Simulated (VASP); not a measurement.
# SnS: lattice, stiffness and zone-centre modes, part 2 of 2

What lattice, stiffness and vibrations does SnS have at one level of theory? The starting structure is a measured crystal structure from the Crystallography Open Database. All runs use PBEsol.

VASP 6.6.1.

So far. Step 3 (Elastic constants): The elastic tensor has C11 = 159.6, C12 = 14.5, C44 = 19.4 GPa; its Hill averages are a bulk modulus of 62.8 and a shear modulus of 34.1 GPa. Step 4 (Modes of the relaxed cell): The zone-centre modes at 23.475 Å³ an atom are T1u 48.8 cm⁻¹.

## 5. Modes at 0.97 of that volume

Level of this step: PBEsol; plane waves and PAW (Sn_d, S) (VASP).

Shape and positions were first relaxed at this volume, in a run that isn't shown.

Input file INCAR:

```
SYSTEM = SnS
PREC = Accurate
ENCUT = 500
EDIFF = 1E-08
NELM = 100
ISMEAR = 0
SIGMA = 0.03
LREAL = .FALSE.
ALGO = Normal
GGA = PS
NBANDS = 16
LORBIT = 11
LWAVE = .FALSE.
LCHARG = .FALSE.
KPAR = 4
IBRION = 8
LEPSILON = .TRUE.
LPEAD = .TRUE.
ISIF = 2
```

Input file POSCAR:

```
SnS
1.0
    0.0000000000      2.8343871505      2.8343871505
    2.8343871505      0.0000000000      2.8343871505
    2.8343871505      2.8343871505      0.0000000000
Sn S
1 1
Direct
    0.5000000000      0.5000000000      0.5000000000
    0.0000000000      0.0000000000      0.0000000000
```

Input file KPOINTS:

```
Automatic mesh
0
Gamma
12 12 12
0 0 0
```

Potentials, in the order of the species: Sn_d and S (PBE family, release 64).

Command:

```console
mpirun -np 4 vasp_std
```

Output:

```text
[... set-up lines as in an earlier step ...]
 entering main loop
       N       E                     dE             d eps       ncg     rms          rms(c)
DAV:   1     0.119717660695E+03    0.11972E+03   -0.10031E+04  2336   0.160E+03
DAV:   2     0.455252297722E+00   -0.11926E+03   -0.11627E+03  2520   0.367E+02
DAV:   3    -0.950754794290E+01   -0.99628E+01   -0.99064E+01  2944   0.881E+01
DAV:   4    -0.972501997292E+01   -0.21747E+00   -0.21743E+00  2848   0.144E+01
[...]
DAV:  13    -0.949389988349E+01    0.34022E-07   -0.61299E-08  2920   0.279E-03    0.135E-03
DAV:  14    -0.949389986380E+01    0.19682E-07   -0.67072E-09  2224   0.808E-04    0.179E-04
DAV:  15    -0.949389986760E+01   -0.37944E-08   -0.81690E-10  1704   0.240E-04
   1 F= -.94938999E+01 E0= -.94938997E+01  d E =-.358894E-06
 Linear response reoptimize wavefunctions to high precision
DAV:   1    -0.949389986824E+01   -0.64165E-09   -0.58209E-10  2016   0.305E-04
DAV:   2    -0.949389986832E+01   -0.76398E-10   -0.15313E-10  1616   0.102E-04
 Linear response to external field (no local field effect), progress :
[...]
RMM:  13    -0.216915466598E+00    0.16926E-11    0.28681E-08 11274   0.473E-05    0.836E-07
 first order change of Fermi-energy   0.40301E-03
 force on displaced ion       1 direction 1 :  -0.509   0.000   0.000
 Born effective charge ion    1 direction 1 :   5.423   0.000   0.000
 Linear response progress:
  Degree of freedom:   2/  2
       N       E                     dE             d eps       ncg     rms          rms(c)
RMM:   1    -0.106127863495E+00   -0.10613E+00    0.37379E-02 11169   0.165E+00
RMM:   2    -0.104948556478E+00    0.11793E-02   -0.22389E-03  9508   0.285E-01    0.104E-01
RMM:   3    -0.105359185283E+00   -0.41063E-03   -0.24400E-04  9742   0.817E-02    0.467E-02
RMM:   4    -0.105756420620E+00   -0.39724E-03   -0.59258E-05  9636   0.443E-02    0.109E-02
[...]
RMM:  11    -0.105763561597E+00    0.83295E-07    0.26929E-07 10309   0.350E-05    0.390E-06
RMM:  12    -0.105763581182E+00   -0.19585E-07   -0.11894E-07  9820   0.240E-05    0.412E-07
RMM:  13    -0.105763581905E+00   -0.72252E-09   -0.31835E-08  7416   0.204E-05    0.302E-07
 first order change of Fermi-energy  -0.20105E-03
 force on displaced ion       2 direction 1 :  -0.517   0.000   0.000
 Born effective charge ion    2 direction 1 :  -5.546   0.000   0.000
 Born effective charges drift removed
 Linear response finished
```

Wall time 6.2 min (4 MPI ranks of Intel Xeon Platinum 8488C (Sapphire Rapids), shared host); peak memory 2.2 GiB.

OUTCAR, selected parts (step 5):

```text
  Total        0.7588788      0.7588788      0.7588788     -0.0000000     -0.0000000      0.0000000
  in kB       26.6978011     26.6978011     26.6978011     -0.0000000     -0.0000000      0.0000000
  external PRESSURE =      26.6978011 kB  Pullay stress =       0.0000000 kB

 POSITION                                       TOTAL-FORCE (eV/Angst)
 -----------------------------------------------------------------------------------
      2.83439      2.83439      2.83439        -0.000000     -0.000000      0.000000
      0.00000      0.00000      0.00000         0.000000      0.000000      0.000000
 -----------------------------------------------------------------------------------
    total drift:                                0.000000      0.000000      0.000000

 MACROSCOPIC STATIC DIELECTRIC TENSOR (including local field effects in DFT)
 ------------------------------------------------------
         155.532119     0.000000     0.000000
          -0.000000   155.532119    -0.000000
           0.000000     0.000000   155.532119
 ------------------------------------------------------

 MACROSCOPIC STATIC DIELECTRIC TENSOR IONIC CONTRIBUTION
 ------------------------------------------------------
         197.135657    -0.000000     0.000000
          -0.000000   197.135657     0.000000
           0.000000     0.000000   197.135657
 ------------------------------------------------------

[... 1 part as in an earlier step ...]

[... 1 further part left out ...]
```

The zone-centre modes at 22.771 Å³ an atom are T1u 74.5 cm⁻¹.

## 6. Modes at 1.03 of that volume

Shape and positions were first relaxed at this volume, in a run that isn't shown.

INCAR is that of step 5.

Input file POSCAR:

```
SnS
1.0
    0.0000000000      2.8916629284      2.8916629284
    2.8916629284      0.0000000000      2.8916629284
    2.8916629284      2.8916629284      0.0000000000
Sn S
1 1
Direct
    0.5000000000      0.5000000000      0.5000000000
    0.0000000000      0.0000000000      0.0000000000
```

KPOINTS is that of step 5.

Command:

```console
mpirun -np 4 vasp_std
```

Output:

```text
[... set-up lines as in an earlier step ...]
 entering main loop
       N       E                     dE             d eps       ncg     rms          rms(c)
DAV:   1     0.120935737978E+03    0.12094E+03   -0.98858E+03  2352   0.158E+03
DAV:   2     0.743976978819E+00   -0.12019E+03   -0.11726E+03  2528   0.367E+02
DAV:   3    -0.953824731891E+01   -0.10282E+02   -0.10216E+02  2936   0.887E+01
DAV:   4    -0.977181220670E+01   -0.23356E+00   -0.23349E+00  2912   0.150E+01
[...]
DAV:  13    -0.950665834552E+01    0.57536E-07   -0.49670E-08  2984   0.155E-03    0.232E-04
DAV:  14    -0.950665831565E+01    0.29873E-07   -0.37465E-09  2200   0.835E-04    0.213E-04
DAV:  15    -0.950665831814E+01   -0.24934E-08   -0.45650E-10  1824   0.166E-04
   1 F= -.95066583E+01 E0= -.95066583E+01  d E =-.930396E-11
 Linear response reoptimize wavefunctions to high precision
DAV:   1    -0.950665832246E+01   -0.43228E-08   -0.16145E-10  1952   0.151E-04
DAV:   2    -0.950665832245E+01    0.11823E-10   -0.38492E-11  1736   0.512E-05
 Linear response to external field (no local field effect), progress :
[...]
RMM:  14    -0.217390583259E+00    0.23593E-08    0.15566E-08  9517   0.571E-05    0.141E-06
 first order change of Fermi-energy  -0.25392E-04
 force on displaced ion       1 direction 1 :   0.074   0.000   0.000
 Born effective charge ion    1 direction 1 :   5.884   0.000   0.000
 Linear response progress:
  Degree of freedom:   2/  2
       N       E                     dE             d eps       ncg     rms          rms(c)
RMM:   1    -0.106439716133E+00   -0.10644E+00    0.35744E-02 11139   0.161E+00
RMM:   2    -0.105323741165E+00    0.11160E-02   -0.23059E-03  9512   0.269E-01    0.963E-02
RMM:   3    -0.105688693946E+00   -0.36495E-03   -0.20383E-04  9782   0.790E-02    0.439E-02
RMM:   4    -0.106073491808E+00   -0.38480E-03   -0.55348E-05  9657   0.417E-02    0.107E-02
[...]
RMM:  12    -0.106076454871E+00   -0.19293E-07    0.54702E-09  9952   0.348E-05    0.291E-07
RMM:  13    -0.106076454087E+00    0.78359E-09    0.11093E-07  7148   0.316E-05    0.388E-07
RMM:  14    -0.106076453065E+00    0.10222E-08    0.99615E-08  5110   0.310E-05    0.433E-08
 first order change of Fermi-energy  -0.25134E-03
 force on displaced ion       2 direction 1 :   0.058   0.000   0.000
 Born effective charge ion    2 direction 1 :  -5.977   0.000   0.000
 Born effective charges drift removed
 Linear response finished
```

It took 6.5 min on 4 MPI ranks; peak memory 2.2 GiB.

Parts of OUTCAR (step 6):

```text
  Total       -0.3506040     -0.3506040     -0.3506040      0.0000000      0.0000000     -0.0000000
  in kB      -11.6159415    -11.6159415    -11.6159415      0.0000000      0.0000000     -0.0000000
  external PRESSURE =     -11.6159415 kB  Pullay stress =       0.0000000 kB

 POSITION                                       TOTAL-FORCE (eV/Angst)
 -----------------------------------------------------------------------------------
      2.89166      2.89166      2.89166         0.000000     -0.000000      0.000000
      0.00000      0.00000      0.00000        -0.000000      0.000000     -0.000000
 -----------------------------------------------------------------------------------
    total drift:                                0.000000      0.000000      0.000000

 MACROSCOPIC STATIC DIELECTRIC TENSOR (including local field effects in DFT)
 ------------------------------------------------------
         115.298990     0.000000    -0.000000
           0.000000   115.298990     0.000000
           0.000000     0.000000   115.298990
 ------------------------------------------------------

 MACROSCOPIC STATIC DIELECTRIC TENSOR IONIC CONTRIBUTION
 ------------------------------------------------------
           0.000000     0.000000     0.000000
           0.000000     0.000000     0.000000
           0.000000     0.000000     0.000000
 ------------------------------------------------------

[... 1 part as in an earlier step ...]

[... 1 further part left out ...]
```

The zone-centre modes at 24.179 Å³ an atom are T1u -25.8 cm⁻¹.

## 7. The runs compared

| run | volume (Å³/atom) | T1u | core minutes |
| --- | --- | --- | --- |
| relaxation | 23.475 | - | 0.467 |
| elastic constants | 23.475 | - | 31.1 |
| modes of the relaxed cell | 23.475 | 48.8 | 28.2 |
| modes at 0.97 of that volume | 22.771 | 74.5 | 24.9 |
| modes at 1.03 of that volume | 24.179 | -25.8 | 26.0 |

Modes are in cm⁻¹, degenerate ones as one, matched by symmetry and order. A number in brackets counts the listed modes of one symmetry from the lowest. The symmetry labels come from an automatic analysis and can be wrong where levels nearly coincide. Core minutes are wall time times ranks of the run shown, on a shared host.

## 8. Outcome

```yaml
relaxed_volume: 23.48 Å³/atom
bulk_modulus_from_two_volumes: 61.8 GPa
hill_shear_modulus: 34.1 GPa
mode_t1u: 48.8 cm⁻¹
```

What this shows: At the PBEsol level SnS relaxes to 23.48 Å³ an atom. The bulk modulus is 61.8 GPa from the pressures at two volumes and 62.8 GPa as the Hill average of the elastic tensor, so the two routes agree. Soft modes change by more than one parameter describes: T1u goes from 74.5 to -25.8 cm⁻¹ between the two cells. The elastic run, on an 8×8×8 mesh, has modes that differ by up to 15 cm⁻¹, so soft modes aren't converged and no firm result. Imaginary modes appear in the modes at 1.03 of that volume, given as negative numbers, so the symmetric structure may be unstable at those volumes. On the mesh of the mode run the relaxed cell still holds 0.61 GPa, so the volume, relaxed on a 6×6×6 mesh, is off by about 1.0 %, which bears on soft modes. The dielectric constants and Born charges in the logs aren't compared here; at a small gap they can be far off, and in a run without a gap they mean nothing. The frequencies are harmonic, and the splitting of polar modes by their long-range field is left out. All values are for a static lattice. Further runs on this material are not shown.

[Lines on the potential files, build, host, timing and source positions are cut from VASP's logs without a mark.]

[Logs are printed without paths, hosts, clocks, repeated set-up lines and the standing remarks that a program may print on its own settings, such as how far it seeks lower states.]

[Hosts, paths, dates, database ids (printed as entryN), source tags and the programs' standing remarks are cut or masked in the printed files.]
